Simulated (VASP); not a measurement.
The system is MgI2.

The cell holds 3 atoms: 2 I and 1 Mg. Cell: a = 4.140 Å, b = 4.140 Å, c = 18.440 Å, α = 90.0°, β = 90.0°, γ = 120.0°. It derives from MgI2. 1 sheet cut from a layered arrangement of the crystal. Vacuum lies along c.

```xyz
3
Lattice="4.1400 0.0000 0.0000 -2.0700 3.5853 0.0000 0.0000 0.0000 18.4400" Properties=species:S:1:pos:R:3
I     0.0000    2.3902   10.8850
I     2.0700    1.1951    7.5550
Mg    0.0000    0.0000    9.2200
```

Method: PBEsol; plane waves and PAW (I, Mg) (VASP 6.6.1). Run with PAW datasets (I, Mg), PAW release PBE 64, 9×9×1 k-mesh, ENCUT 300 eV, ISMEAR 0, SIGMA 0.05 eV. Semilocal band edges put the ionisation potential too low and the gap too small. Spin-orbit coupling is left out, which matters for the heavy elements here. The cell in the plane was kept as given and was not relaxed here.

Question: What does the calculation give for the electronic bands?

The 16 valence electrons fill 8 bands exactly, which allows a gap. The path shows an indirect gap of 3.61 eV (valence top at Γ, conduction bottom at M). The least direct gap is 4.05 eV.

The electronic bands at the labelled points (eV, zero at the valence-band top; v1 is the highest filled band, c1 the lowest empty one):

```
          point     v4     v3     v2     v1    c1    c2    c3    c4
              Γ  -0.29  -0.29   0.00   0.00  4.05  4.81  6.06  6.16
0.46 of the way  -1.22  -0.77  -0.55  -0.18  4.60  5.48  6.12  6.59
              M  -1.41  -1.20  -0.73  -0.47  3.61  5.39  5.58  6.57
0.46 of the way  -1.81  -1.49  -0.81  -0.66  4.15  6.08  6.12  6.77
              K  -2.51  -1.99  -0.79  -0.79  4.46  6.42  6.42  7.97
0.46 of the way  -1.78  -0.90  -0.84  -0.44  4.78  5.97  6.29  6.79
              Γ  -0.29  -0.29   0.00   0.00  4.05  4.81  6.06  6.16
```

Of the projections kept (I, Mg), the largest for each band there; the rest of the weight can lie on other orbitals:

```
point      v4      v3      v2      v1       c1      c2      c3      c4
    Γ  I 0.99  I 0.99  I 0.98  I 0.98   I 0.63  I 0.71  I 0.69  I 1.00
    M  I 0.97  I 0.96  I 0.99  I 0.99  Mg 0.54  I 0.79  I 0.84  I 0.70
    K  I 0.96  I 0.95  I 0.99  I 0.99   I 0.54  I 0.78  I 0.78  I 0.85
    Γ  I 0.99  I 0.99  I 0.98  I 0.98   I 0.63  I 0.71  I 0.69  I 1.00
```

Wall times in the study that this comes from, which may hold more runs than are used here (VASP, PBEsol, MgI2, 3 atoms, k-mesh 9×9×1, cutoff 300 eV), all on 2 MPI ranks of AMD EPYC 7R43 (Zen 3), shared host:

| run | wall time |
| --- | --- |
| relaxation of atoms | 12 s |
| SCF, bands and DOS | 21 s |

[Lines on the potential files, build, host, timing and source positions are cut from VASP's logs without a mark.]

[Logs are printed without paths, hosts, clocks, repeated set-up lines and the standing remarks that a program may print on its own settings, such as how far it seeks lower states.]

[Hosts, paths, dates, database ids (printed as entryN), source tags and the programs' standing remarks are cut or masked in the printed files.]

[Runs that stopped without an error message from VASP are left out.]

[In band tables of VASP the shares of atoms and orbitals are scaled to a sum of 1 inside the atoms' spheres.]
